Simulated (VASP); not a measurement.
# Rb3Sb2Au3 (R-3m) in VASP: single point with PBE

Aim: the single point of Rb3Sb2Au3 with PBE.

Program: VASP 6.6.1. These are calculated values, not measurements. Logs are shortened: lines on timing, memory, paths and dates and some standing lists are left out, and cuts for length are marked.

### 1 The structure

It takes space group R-3m (No. 166, trigonal). The conventional cell has a = 6.403 Å, b = 6.403 Å, c = 21.554 Å, α = 90.00°, β = 90.00°, γ = 120.00°. Around Rb (site symmetry -3m) lie 6 Au at 4.04 Å and 6 Sb at 4.08 Å and 6 Rb at 4.13 Å. Rb (site symmetry 3m) is surrounded by 1 Rb at 3.50 Å and 4 Sb at 3.57 to 3.70 Å and 6 Au at 3.65 Å. Around Au (site symmetry 2/m) lie 2 Sb at 2.62 Å. Sb (site symmetry 3m) is surrounded by 3 Au at 2.62 Å.

### 2 Single point, PBE

Contents of INCAR:

```
SYSTEM = Rb3Sb2Au3
ALGO = Fast
EDIFF = 1E-6
ENCUT = 520
GGA = PE
ISIF = 2
ISMEAR = -1
LASPH = .True.
LCHARG = .False.
LREAL = .False.
LWAVE = .False.
NBANDS = 45
NELM = 100
PREC = Accurate
SIGMA = 0.1
```

Contents of KPOINTS:

```
k-points
0
Gamma
  5 5 5
  0 0 0
```

Contents of POSCAR:

```
Rb3Sb2Au3
1.0
    3.2012700000      5.5447600000      0.0000000000
   -3.2012700000      5.5447600000      0.0000000000
   -3.2012700000      1.8482500000      7.1845970000
Rb Au Sb
3 3 2
Direct
    0.5000000000      0.0000000000      0.5000000000
    0.0813000000      0.8374000000      0.2439000000
    0.9187000000      0.1626000000      0.7561000000
    0.5000000000      0.5000000000      1.0000000000
    0.0000000000      0.5000000000      1.0000000000
    0.5000000000      0.0000000000      1.0000000000
    0.2471000000      0.5058000000      0.7413000000
    0.7529000000      0.4942000000      0.2587000000
```

Potentials or basis: VASP PAW PBE potentials, release 64 (Rb_sv, Au, Sb).

Started as:

```
$ cat potpaw_PBE.64/Rb_sv/POTCAR potpaw_PBE.64/Au/POTCAR potpaw_PBE.64/Sb/POTCAR > POTCAR
$ mpirun -np 1 vasp_std > vasp.out
```

OUTCAR:

```text
SYSTEM = Rb3Sb2Au3
   EDIFF = 1E-6
   ENCUT = 520
   GGA = PE
   ISIF = 2
   ISMEAR = -1
   LASPH = .True.
   LREAL = .False.
   NELM = 100
   PREC = Accurate

 ion  position               nearest neighbor table
   1  0.500  0.000  0.500-   6 4.04   6 4.04   5 4.04   5 4.04   4 4.04   4 4.04   8 4.08   7 4.08
                             7 4.08   8 4.08   8 4.08   7 4.08   2 4.13   3 4.13   3 4.13   3 4.13
   2  0.081  0.837  0.244-   3 3.50   7 3.57   5 3.65   6 3.65   6 3.65   5 3.65   4 3.65   4 3.65
                             8 3.70   8 3.70   8 3.70   1 4.13   1 4.13   1 4.13   3 5.22   3 5.22
   3  0.919  0.163  0.756-   2 3.50   8 3.57   5 3.65   6 3.65   6 3.65   5 3.65   4 3.65   4 3.65
                             7 3.70   7 3.70   7 3.70   1 4.13   1 4.13   1 4.13   2 5.22   2 5.22
   4  0.500  0.500  0.000-   7 2.62   8 2.62   5 3.20   6 3.20   6 3.20   5 3.20   2 3.65   3 3.65
                             3 3.65   2 3.65   1 4.04   1 4.04
   5  0.000  0.500  0.000-   7 2.62   8 2.62   4 3.20   4 3.20   6 3.20   6 3.20   2 3.65   3 3.65
                             2 3.65   3 3.65   1 4.04   1 4.04
   6  0.500  0.000  0.000-   7 2.62   8 2.62   4 3.20   4 3.20   5 3.20   5 3.20   3 3.65   2 3.65
                             2 3.65   3 3.65   1 4.04   1 4.04
   7  0.247  0.506  0.741-   4 2.62   5 2.62   6 2.62   2 3.57   3 3.70   3 3.70   3 3.70   1 4.08
                             1 4.08   1 4.08
   8  0.753  0.494  0.259-   4 2.62   6 2.62   5 2.62   3 3.57   2 3.70   2 3.70   2 3.70   1 4.08
                             1 4.08   1 4.08

  LATTYP: Found a trigonal (rhomboedric) cell.
 ALAT       =     8.0797643362
 COS(alpha) =     0.6860379056

  Lattice vectors:

 A1 = (   3.2012700000,   1.8482500000,   7.1845970000)
 A2 = (  -3.2012700000,   1.8482500000,   7.1845970000)
 A3 = (  -0.0000000000,  -3.6965100000,   7.1845970000)

Analysis of symmetry for initial positions (statically):
=====================================================================
 Subroutine PRICEL returns:
 Original cell was already a primitive cell.

 Routine SETGRP: Setting up the symmetry group for a
 trigonal (rhombohedral) supercell.

 Subroutine GETGRP returns: Found 12 space group operations
 (whereof 12 operations were pure point group operations)
 out of a pool of 12 trial point group operations.

The static configuration has the point symmetry D_3d.

Analysis of symmetry for dynamics (positions and initial velocities):
=====================================================================
 Subroutine PRICEL returns:
 Original cell was already a primitive cell.

 Routine SETGRP: Setting up the symmetry group for a
 trigonal (rhombohedral) supercell.

 Subroutine GETGRP returns: Found 12 space group operations
 (whereof 12 operations were pure point group operations)
 out of a pool of 12 trial point group operations.

The dynamic configuration has the point symmetry D_3d.

 Subroutine INISYM returns: Found 12 space group operations
 (whereof 12 operations are pure point group operations),
 and found     1 'primitive' translations

----------------------------------------------------------------------------------------

                                     Primitive cell

  volume of cell :     255.0571

  direct lattice vectors                    reciprocal lattice vectors
     3.201270000  5.544760000  0.000000000     0.156188013  0.090175229  0.046395592
    -3.201270000  5.544760000  0.000000000    -0.156188013  0.090175229 -0.092791059
    -3.201270000  1.848250000  7.184597000     0.000000000  0.000000000  0.139186652

  length of vectors
     6.402538018  6.402538018  8.079764336     0.186222496  0.202821221  0.139186652

  position of ions in fractional coordinates (direct lattice)
     0.500000000  1.000000000  0.500000000
     0.081300000  0.837400000  0.243900000
     0.918700000  0.162600000  0.756100000
     0.500000000  0.500000000  0.000000000
     0.000000000  0.500000000  0.000000000
     0.500000000  0.000000000  0.000000000
     0.247100000  0.505800000  0.741300000
     0.752900000  0.494200000  0.258700000

  ion indices of the primitive-cell ions
   primitive index   ion index
                 1           1
                 2           2
                 3           3
                 4           4
                 5           5
                 6           6
                 7           7
                 8           8

----------------------------------------------------------------------------------------

 KPOINTS: k-points

Automatic generation of k-mesh.
 Grid dimensions read from file:
 generate k-points for:    5    5    5

 Generating k-lattice:

  Cartesian coordinates                     Fractional coordinates (reciprocal lattice)
     0.031237603  0.018035046  0.009279118     0.200000000  0.000000000  0.000000000
    -0.031237603  0.018035046 -0.018558212     0.000000000  0.200000000  0.000000000
     0.000000000  0.000000000  0.027837330     0.000000000  0.000000000  0.200000000

  Length of vectors
     0.037244499  0.040564244  0.027837330

  Shift w.r.t. Gamma in fractional coordinates (k-lattice)
     0.000000000  0.000000000  0.000000000

 Subroutine IBZKPT returns following result:
 ===========================================

 Found     19 irreducible k-points:

 Following reciprocal coordinates:
            Coordinates               Weight
  0.000000  0.000000  0.000000      1.000000
  0.200000  0.000000  0.000000      6.000000
  0.400000  0.000000  0.000000      6.000000
  0.000000  0.200000  0.000000      6.000000
  0.400000  0.200000 -0.000000      6.000000
 -0.400000  0.200000  0.000000     12.000000
[... 11 lines left out ...]
  0.000000  0.000000  0.400000      2.000000
  0.200000  0.000000  0.400000      6.000000
   k-points           NKPTS =     19   k-points in BZ     NKDIM =     19   number of bands    NBANDS=     45
   number of dos      NEDOS =    301   number of ions     NIONS =      8
   total plane-waves  NPLWV = 138240
   dimension x,y,z NGX =    48 NGY =   48 NGZ =   60
   dimension x,y,z NGXF=    96 NGYF=   96 NGZF=  120
   ions per type =               3   3   2
   NGX,Y,Z   is equivalent  to a cutoff of  12.46, 12.46, 12.35 a.u.
   NGXF,Y,Z  is equivalent  to a cutoff of  24.93, 24.93, 24.69 a.u.
 SYSTEM =  Rb3Sb2Au3
   PREC   = accura    normal or accurate (medium, high low for compatibility)
   ISTART =      0    job   : 0-new  1-cont  2-samecut
   ICHARG =      2    charge: 1-file 2-atom 10-const
   ISPIN  =      1    spin polarized calculation?
   LNONCOLLINEAR =      F non collinear calculations
   LSORBIT =      F    spin-orbit coupling
   LASPH  =      T    aspherical Exc in radial PAW
   ENCUT  =  520.0 eV  38.22 Ry    6.18 a.u.  11.90 11.90 15.02*2*pi/ulx,y,z
   NELM   =    100;   NELMIN=  2; NELMDL= -5     # of ELM steps
   EDIFF  = 0.1E-05   stopping-criterion for ELM
   LREAL  =      F    real-space projection
[... 7 lines left out ...]
   TEBEG  =    0.0;   TEEND  =   0.0 temperature during run
   PSTRESS=    0.0 pullay stress
   NELECT =      70.0000    total number of electrons
   NUPDOWN=      -1.0000    fix difference up-down
   EMIN   =  10.00;   EMAX   =-10.00  energy-range for DOS
   EFERMI =   0.00;   METHOD = LEGACY
   ISMEAR =    -1;   SIGMA  =   0.10  broadening in eV -4-tet -1-fermi 0-gaus
   EFERMI_NEDOS =   21; number of points for ismear=-14 and -15
   IALGO  =     68    algorithm
   IMIX   =      4    mixing-type and parameters
     AMIX     =   0.40;   BMIX     =  1.00
     AMIX_MAG =   1.60;   BMIX_MAG =  1.00
  volume/ion in A,a.u.               =      31.88       215.15
  Fermi-wavevector in a.u.,A,eV,Ry     =   1.063886  2.010453 15.399796  1.131853
  Thomas-Fermi vector in A             =   2.199386
   LORBIT       =      0    0 simple, 1 ext, 2 COOP (PROOUT), +10 PAW based schemes
   GGA     = PE    functional components
   LHFCALC =     F    Hartree Fock is set to
   AEXX    =    0.0000 exact exchange contribution
   IVDW    =     0    specifies the selected vdW correction
   LEPSILON=     F    determine dielectric tensor
   LRPA    =     F    only Hartree local field effects (RPA)
 non-spin polarized calculation
 RMM-DIIS sequential band-by-band and
  energy-cutoff  :      520.00
  volume of cell :      255.06
 maximum number of plane-waves:      6886
   NGX = 23   NGY = 23   NGZ = 31

 number of electron      69.9999999 magnetization

 Free energy of the ion-electron system (eV)
  ---------------------------------------------------
  ext. energy  EPLUGINS =         0.00000000
  ---------------------------------------------------
  free energy    TOTEN  =       -24.27371039 eV

  energy without entropy =      -24.27283447  energy(sigma->0) =      -24.27327243

 E-fermi :   4.0297     XC(G=0):  -8.8255

 val. band max:        3.4171819375   @ k =  -0.2000   0.4000  -0.0000
 cond. band min:       4.5408781215   @ k =   0.0000   0.0000   0.4000
 fundamental gap:      1.1236961840
 Fermi energy:         4.0296671696

 k-point     1 :       0.0000    0.0000    0.0000
  band No.  band energies     occupation
      1     -24.1209      2.00000
      2     -23.6981      2.00000
      3     -23.6398      2.00000
      4      -8.2832      2.00000
      5      -8.2832      2.00000
      6      -8.2308      2.00000
[... 37 lines left out ...]
     44       8.5526      0.00000
     45       8.9268      0.00000

 k-point     2 :       0.2000    0.0000    0.0000
  band No.  band energies     occupation
      1     -24.1206      2.00000
      2     -23.6981      2.00000
      3     -23.6399      2.00000
      4      -8.3232      2.00000
      5      -8.2890      2.00000
      6      -8.1972      2.00000
[... 808 lines left out ...]
 k-point    19 :       0.2000    0.0000    0.4000
  band No.  band energies     occupation
      1     -24.1205      2.00000
      2     -23.6973      2.00000
      3     -23.6407      2.00000
      4      -8.2996      2.00000
      5      -8.2887      2.00000
      6      -8.2110      2.00000
[... 37 lines left out ...]
     44       8.2366      0.00000
     45       8.7748      0.00000

------------------------ aborting loop because EDIFF is reached ----------------------------------------

  FORCE on cell =-STRESS in cart. coord.  units (eV):
  Direction    XX          YY          ZZ          XY          YZ          ZX
  --------------------------------------------------------------------------------------
  -------------------------------------------------------------------------------------
  Total        4.9665267      4.9665226      6.2287006     -0.0000000     -0.0000029      0.0000000
  in kB       31.1979381     31.1979123     39.1264616     -0.0000000     -0.0000182      0.0000000
  external PRESSURE =      33.8407707 kB  Pullay stress =       0.0000000 kB

 VOLUME and BASIS-vectors are now :
 -----------------------------------------------------------------------------
  energy-cutoff  :      520.00
  volume of cell :      255.06
      direct lattice vectors                 reciprocal lattice vectors
     3.201270000  5.544760000  0.000000000     0.156188013  0.090175229  0.046395592
    -3.201270000  5.544760000  0.000000000    -0.156188013  0.090175229 -0.092791059
    -3.201270000  1.848250000  7.184597000     0.000000000  0.000000000  0.139186652

 POSITION                                       TOTAL-FORCE (eV/Angst)
 -----------------------------------------------------------------------------------
      0.00000      3.69651      3.59230        -0.000000      0.000000      0.000000
     -3.20127      5.54476      1.75232        -0.000000     -0.000000      0.075162
      0.00000      7.39301      5.43227         0.000000      0.000000     -0.075162
      0.00000      5.54476      0.00000        -0.000000     -0.000000      0.000000
     -1.60064      2.77238      0.00000        -0.000000     -0.000000      0.000000
      1.60064      2.77238      0.00000        -0.000000     -0.000000      0.000000
     -3.20127      5.54476      5.32594         0.000000      0.000000     -1.039146
      0.00000      7.39301      1.85866        -0.000000     -0.000000      1.039146
 -----------------------------------------------------------------------------------
    total drift:                               -0.000000      0.000000      0.000000

  FREE ENERGIE OF THE ION-ELECTRON SYSTEM (eV)
  ---------------------------------------------------
  free  energy   TOTEN  =       -24.2737103902 eV

  energy  without entropy=      -24.2728344712  energy(sigma->0) =      -24.27327243
```

Wall time 11 min (1 thread of Intel Xeon Platinum 8375C at 2.90GHz (Ice Lake), shared host); peak memory 0.48 GiB.

What came out:

| Property | Result |
| --- | --- |
| Free energy | -24.2737 eV |
| Pressure | 3.4 GPa |
| Largest force | 1.039 eV/Å |
| Band gap on the k mesh | 1.12 eV, indirect (least direct gap 1.41 eV) |

Forces on the atoms (eV/Å):
```
Rb   0.000  0.000  0.000
Rb   0.000  0.000  0.075
Rb   0.000  0.000 -0.075
Au   0.000  0.000  0.000
Au   0.000  0.000  0.000
Au   0.000  0.000  0.000
Sb   0.000  0.000 -1.039
Sb   0.000  0.000  1.039
```

Caveat: spin-orbit coupling is left out, which moves the levels of the heavy elements; an odd mesh through Γ misses points on the zone boundary, where band edges often lie; forces of over 1 eV/Å show positions far from the minimum, so gaps and moduli don't describe the material at rest. PBE gaps usually lie below the measured ones, often by a third to a half.
